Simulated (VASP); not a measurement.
# HgS: electric field gradients, part 2 of 4

Wanted: the field gradients at the nuclei of HgS. The cell has space group P3_221, a computed entry that need not be the common form of this compound. The start is a computed cell from the Materials Project.

VASP 6.6.1, plane waves and PAW; the level of theory is named at each step.

So far. Step 2 (Relaxation): At PBEsol, with these data sets, the largest force is down to 0.0039 eV/Å.

## (3) Local probes at LDA

This step: LDA; plane waves and PAW (Hg, S) (VASP 6.6.1).

Field gradients probe the charge near the nuclei, so LASPH is on and the cutoff is at least 1.4 times the default of the data sets; this run is at LDA.

Input file INCAR:

```
SYSTEM = HgS
PREC = Accurate
ENCUT = 400
EDIFF = 1E-07
NELM = 100
ISMEAR = -1
SIGMA = 0.05
LREAL = .FALSE.
ALGO = Normal
GGA = CA
NBANDS = 33
LORBIT = 11
LWAVE = .FALSE.
LCHARG = .FALSE.
KPAR = 2
LEFG = .TRUE.
ICORELEVEL = 1
LASPH = .TRUE.
```

Input file POSCAR:

```
HgS
1.0
    4.4307081365      0.0000000000      0.0000000000
   -2.2153540683      3.8371058030      0.0000000000
    0.0000000000      0.0000000000      9.7455910000
Hg S
3 3
Direct
    0.2310625660      0.0000000000      0.6666666700
    0.7689374340      0.7689374340      0.0000000000
    0.0000000000      0.2310625660      0.3333333300
    0.5525781370      0.0000000000      0.1666666700
    0.4474218630      0.4474218630      0.5000000000
    0.0000000000      0.5525781370      0.8333333300
```

Input file KPOINTS:

```
Automatic mesh
0
Gamma
9 9 4
0 0 0
```

The projector-augmented-wave data sets are Hg and S (PBE family, release 64).

The run is started by

```sh
$ mpirun -np 2 vasp_std
```

Output:

```text
[banner, memory and clock lines left out]
running    2 mpi-ranks, on    1 nodes
 distrk:  each k-point on    1 cores,    2 groups
 distr:  one band on    1 cores,    1 groups

 POSCAR found type information on POSCAR HgS
 POSCAR found :  2 types and       6 ions
 [... a notice as in an earlier step ...]

 LDA part: xc-table for (Slater(with rela. corr.)+CA(PZ))
 , standard interpolation
 POSCAR, INCAR and KPOINTS ok, starting setup
 FFT: planning ... GRIDC
 FFT: planning ... GRID_SOFT
 FFT: planning ... GRID
 WAVECAR not read
 entering main loop
       N       E                     dE             d eps       ncg     rms          rms(c)
DAV:   1     0.334500487310E+03    0.33450E+03   -0.21841E+04  2838   0.119E+03
DAV:   2     0.130121804513E+01   -0.33320E+03   -0.32428E+03  3196   0.316E+02
DAV:   3    -0.192735139278E+02   -0.20575E+02   -0.20452E+02  3425   0.766E+01
DAV:   4    -0.195478770461E+02   -0.27436E+00   -0.27396E+00  3228   0.910E+00
DAV:   5    -0.195525321314E+02   -0.46551E-02   -0.46532E-02  3460   0.120E+00    0.153E+01
DAV:   6    -0.175385335168E+02    0.20140E+01   -0.58582E+00  3680   0.231E+01    0.118E+01
DAV:   7    -0.175527507794E+02   -0.14217E-01   -0.15760E+00  3302   0.575E+00    0.531E+00
DAV:   8    -0.175223235709E+02    0.30427E-01   -0.16630E-01  3199   0.317E+00    0.956E-01
DAV:   9    -0.175172381281E+02    0.50854E-02   -0.25349E-02  3181   0.136E+00    0.158E-01
DAV:  10    -0.175173976973E+02   -0.15957E-03   -0.18543E-03  3226   0.220E-01    0.139E-01
DAV:  11    -0.175173948696E+02    0.28277E-05   -0.46698E-04  3251   0.166E-01    0.381E-02
DAV:  12    -0.175173817995E+02    0.13070E-04   -0.80880E-05  3206   0.733E-02    0.131E-02
DAV:  13    -0.175173822219E+02   -0.42243E-06   -0.33752E-06  3376   0.104E-02    0.672E-03
DAV:  14    -0.175173820514E+02    0.17047E-06   -0.70297E-07  3199   0.608E-03    0.198E-03
DAV:  15    -0.175173820526E+02   -0.12315E-08   -0.11523E-07  1584   0.173E-03
ion   1
     0.0000000    -0.0000000     9.0982167    -2.3558549    -0.0000000     4.5814651
     0.0000680    -0.0000000     9.0982166    -2.3558549    -0.0000000     4.5814650
     0.0000937    -0.0000000     9.0982164    -2.3558549    -0.0000000     4.5814649
     0.0001290    -0.0000000     9.0982162    -2.3558548    -0.0000000     4.5814648
     0.0001777    -0.0000000     9.0982158    -2.3558547    -0.0000000     4.5814646

     0.0000000    -0.0000001  -533.1569361   145.3207341     0.0000000  -280.1267297
     0.0000680    -0.0000001  -531.8407918   144.9670283     0.0000000  -279.4472572
     0.0000937    -0.0000001  -531.2048511   144.7960734     0.0000000  -279.1190420
     0.0001290    -0.0000001  -530.2303044   144.5340637     0.0000000  -278.6161268
     0.0001777    -0.0000001  -528.7433906   144.1342573     0.0000000  -277.8488910

ion   2
     0.0000000     3.9676651    -4.5491083    -2.3558549     7.8792868    -2.2907325
     0.0000680     3.9676651    -4.5491083    -2.3558549     7.8792867    -2.2907325
     0.0000937     3.9676650    -4.5491082    -2.3558549     7.8792866    -2.2907325
     0.0001290     3.9676649    -4.5491081    -2.3558548     7.8792864    -2.2907324
     0.0001777     3.9676647    -4.5491079    -2.3558547     7.8792860    -2.2907323

     0.0000000  -242.5968642   266.5784680   145.3207341  -461.7274508   140.0633647
     0.0000680  -242.0084238   265.9203959   144.9670283  -460.5876364   139.7236285
     0.0000937  -241.7241811   265.6024255   144.7960734  -460.0368956   139.5595209
     0.0001290  -241.2886437   265.1151522   144.5340637  -459.1929135   139.3080633
     0.0001777  -240.6241981   264.3716953   144.1342573  -457.9052083   138.9244454

ion   3
     0.0000000    -3.9676651    -4.5491083    -2.3558549    -7.8792868    -2.2907325
     0.0000680    -3.9676651    -4.5491083    -2.3558549    -7.8792867    -2.2907325
     0.0000937    -3.9676650    -4.5491082    -2.3558549    -7.8792866    -2.2907325
     0.0001290    -3.9676649    -4.5491081    -2.3558548    -7.8792864    -2.2907324
     0.0001777    -3.9676647    -4.5491079    -2.3558547    -7.8792860    -2.2907323

     0.0000000   242.5968640   266.5784680   145.3207341   461.7274508   140.0633647
     0.0000680   242.0084237   265.9203959   144.9670283   460.5876364   139.7236285
     0.0000937   241.7241809   265.6024255   144.7960735   460.0368956   139.5595209
     0.0001290   241.2886435   265.1151522   144.5340637   459.1929135   139.3080633
     0.0001777   240.6241979   264.3716953   144.1342573   457.9052083   138.9244454

ion   4
     0.0000000    -0.0000000    -6.0479344    -2.0640230     0.0000000    -3.8593747
     0.0000369    -0.0000000    -6.0479343    -2.0640230     0.0000000    -3.8593747
     0.0000508    -0.0000000    -6.0479343    -2.0640230     0.0000000    -3.8593747
     0.0000700    -0.0000000    -6.0479343    -2.0640230     0.0000000    -3.8593746
     0.0000964    -0.0000000    -6.0479342    -2.0640229     0.0000000    -3.8593746

     0.0000000    -0.0000000  -101.5239782   -35.9737335     0.0000000   -63.1193257
     0.0000369    -0.0000000  -101.5236858   -35.9736296     0.0000000   -63.1191444
     0.0000508    -0.0000000  -101.5235082   -35.9735665     0.0000000   -63.1190342
     0.0000700    -0.0000000  -101.5232130   -35.9734616     0.0000000   -63.1188510
     0.0000964    -0.0000000  -101.5227262   -35.9732886     0.0000000   -63.1185490

ion   5
     0.0000000    -3.3423165     3.0239672    -2.0640230    -5.2376648     1.9296873
     0.0000369    -3.3423165     3.0239672    -2.0640230    -5.2376648     1.9296873
     0.0000508    -3.3423165     3.0239672    -2.0640230    -5.2376647     1.9296873
     0.0000700    -3.3423165     3.0239671    -2.0640230    -5.2376647     1.9296873
     0.0000964    -3.3423164     3.0239671    -2.0640229    -5.2376646     1.9296873

     0.0000000   -54.6629396    50.7619891   -35.9737335   -87.9223442    31.5596629
     0.0000369   -54.6627825    50.7618429   -35.9736296   -87.9220910    31.5595722
     0.0000508   -54.6626871    50.7617541   -35.9735665   -87.9219372    31.5595171
     0.0000700   -54.6625284    50.7616065   -35.9734616   -87.9216815    31.5594255
     0.0000964   -54.6622669    50.7613631   -35.9732886   -87.9212600    31.5592745

ion   6
     0.0000000     3.3423165     3.0239672    -2.0640230     5.2376648     1.9296873
     0.0000369     3.3423165     3.0239672    -2.0640230     5.2376648     1.9296873
     0.0000508     3.3423165     3.0239672    -2.0640230     5.2376647     1.9296873
     0.0000700     3.3423165     3.0239671    -2.0640230     5.2376647     1.9296873
     0.0000964     3.3423164     3.0239671    -2.0640229     5.2376646     1.9296873

     0.0000000    54.6629395    50.7619891   -35.9737335    87.9223442    31.5596629
     0.0000369    54.6627825    50.7618429   -35.9736296    87.9220910    31.5595722
     0.0000508    54.6626870    50.7617541   -35.9735665    87.9219372    31.5595171
     0.0000700    54.6625284    50.7616065   -35.9734616    87.9216815    31.5594255
     0.0000964    54.6622669    50.7613631   -35.9732886    87.9212600    31.5592745

   1 F= -.17517382E+02 E0= -.17517382E+02  d E =-.214531E-08
```

Elapsed: 34 s, on 2 MPI ranks of Intel Xeon 6975P-C (Granite Rapids), shared host; peak memory 0.51 GiB; 66 s of CPU time.

From OUTCAR (step 3):

```text
 Found     43 irreducible k-points:

   k-points           NKPTS =     43   k-points in BZ     NKDIM =     43   number of bands    NBANDS=     33

   NELECT =      54.0000    total number of electrons

 the core state eigenenergies are
   1-  1s -83141.8985  2s -14729.4875  2p -12696.9177  3s  -3492.1938  3p  -2905.2364
       3d  -2288.9633  4s   -764.5252  4p   -572.1569  4d   -344.2570  4f    -91.5973
       5s   -113.6718  5p    -61.9655
   2-  1s -83141.8985  2s -14729.4875  2p -12696.9177  3s  -3492.1938  3p  -2905.2364
       3d  -2288.9633  4s   -764.5252  4p   -572.1569  4d   -344.2570  4f    -91.5973
       5s   -113.6718  5p    -61.9655
   3-  1s -83141.8985  2s -14729.4875  2p -12696.9177  3s  -3492.1938  3p  -2905.2364
       3d  -2288.9633  4s   -764.5252  4p   -572.1569  4d   -344.2570  4f    -91.5973
       5s   -113.6718  5p    -61.9655
   4-  1s  -2397.9760  2s   -204.0239  2p   -148.7987
   5-  1s  -2397.9760  2s   -204.0239  2p   -148.7987
   6-  1s  -2397.9760  2s   -204.0239  2p   -148.7987

 E-fermi :   1.5552

 k-point     1 :       0.0000    0.0000    0.0000
  band No.  band energies     occupation
    ...
     23      -0.6330      2.00000
     24      -0.6330      2.00000
     25       0.5220      2.00000
     26       0.5855      2.00000
     27       0.5855      2.00000
     28       2.3524      0.00000
     29       3.9648      0.00000
     30       3.9648      0.00000
     31       5.2136      0.00000
     32       5.2136      0.00000
    ...

 k-point     2 :       0.1111    0.0000    0.0000
  band No.  band energies     occupation
    ...
     23      -0.6659      2.00000
     24      -0.4567      2.00000
     25       0.3180      2.00000
     26       0.4305      2.00000
     27       0.5720      2.00000
     28       2.4787      0.00000
     29       4.1714      0.00000
     30       4.2498      0.00000
     31       4.9251      0.00000
     32       5.1428      0.00000
    ...

  Total       -3.2585678     -3.2585678     -3.6989677      0.0000000      0.0000000      0.0000000
  in kB      -31.5102785    -31.5102785    -35.7689361      0.0000000      0.0000000      0.0000000
  external PRESSURE =     -32.9298310 kB  Pullay stress =       0.0000000 kB

 POSITION                                       TOTAL-FORCE (eV/Angst)
 -----------------------------------------------------------------------------------
      1.02377      0.00000      6.49706        -0.001847     -0.000000     -0.000000
      1.70347      2.95049      0.00000         0.000924      0.001600      0.000000
     -0.51189      0.88661      3.24853         0.000924     -0.001600      0.000000
      2.44831      0.00000      1.62427         0.073077      0.000000      0.000000
      0.99120      1.71681      4.87280        -0.036539     -0.063287      0.000000
     -1.22416      2.12030      8.12133        -0.036539      0.063287     -0.000000
 -----------------------------------------------------------------------------------
    total drift:                               -0.000006      0.000042     -0.000000

  FREE ENERGIE OF THE ION-ELECTRON SYSTEM (eV)
  ---------------------------------------------------
  free  energy   TOTEN  =       -17.5173820526 eV

  energy  without entropy=      -17.5173820505  energy(sigma->0) =      -17.51738205

 Electric field gradients after diagonalization (V/A^2)
 (convention: |V_zz| > |V_xx| > |V_yy|)
----------------------------------------------------------------------
 ion       V_xx      V_yy      V_zz     asymmetry (V_yy - V_xx)/ V_zz
----------------------------------------------------------------------
   1     397.506   383.520  -781.026       0.018
   2     397.504   383.521  -781.025       0.018
   3     397.506   383.520  -781.026       0.018
   4     106.910    46.325  -153.234       0.395
   5     106.910    46.324  -153.234       0.395
   6     106.910    46.325  -153.234       0.395
----------------------------------------------------------------------

 total charge
# of ion       s       p       d       tot
------------------------------------------
    1        0.810   0.342   9.336  10.489
    2        0.810   0.342   9.336  10.489
    3        0.810   0.342   9.336  10.489
    4        1.343   2.270   0.000   3.613
    5        1.343   2.270   0.000   3.613
    6        1.343   2.270   0.000   3.613
--------------------------------------------------
tot          6.461   7.836  28.009  42.306

[... 6 parts as in an earlier step ...]

[... 6 further parts left out ...]
```

These are scalar-relativistic Kohn-Sham levels of the ground state, with no core hole, so they are not binding energies. The atoms bear forces, and field gradients depend strongly on their positions. The PAW data sets were made with PBE, though LDA sets exist; this is a small mismatch.

This step gave:

* free energy (TOTEN): -17.52 eV
* Fermi energy: 1.555 eV
* pressure: -3.293 GPa

The two shallowest core shells; atoms whose shallowest level rounds to another's at 0.01 eV are left out. Core levels, by row:

```
atom  shell  level below the valence-band top (eV)
 Hg1     4f                                  92.22
 Hg1     5p                                  62.59
  S4     2s                                  204.6
  S4     2p                                  149.4
```

Ordered as |Vzz| ≥ |Vxx| ≥ |Vyy|, the program's way. Electric field gradients, by row:

| atom | Vxx (V/Å²) | Vyy (V/Å²) | Vzz (V/Å²) | asymmetry |
| --- | --- | --- | --- | --- |
| Hg1 | 397.5 | 383.5 | -781 | 0.018 |
| Hg2 | 397.5 | 383.5 | -781 | 0.018 |
| Hg3 | 397.5 | 383.5 | -781 | 0.018 |
| S4 | 106.9 | 46.33 | -153.2 | 0.395 |
| S5 | 106.9 | 46.32 | -153.2 | 0.395 |
| S6 | 106.9 | 46.33 | -153.2 | 0.395 |

The largest gradient is -781.0 V/Å², at Hg1.

[end of part 2 of 4]

[Lines on the potential files, build, host, timing and source positions are cut from VASP's logs without a mark.]

[Logs are printed without paths, hosts, clocks, repeated set-up lines and the standing remarks that a program may print on its own settings, such as how far it seeks lower states.]

[Hosts, paths, dates, database ids (printed as entryN), source tags and the programs' standing remarks are cut or masked in the printed files.]
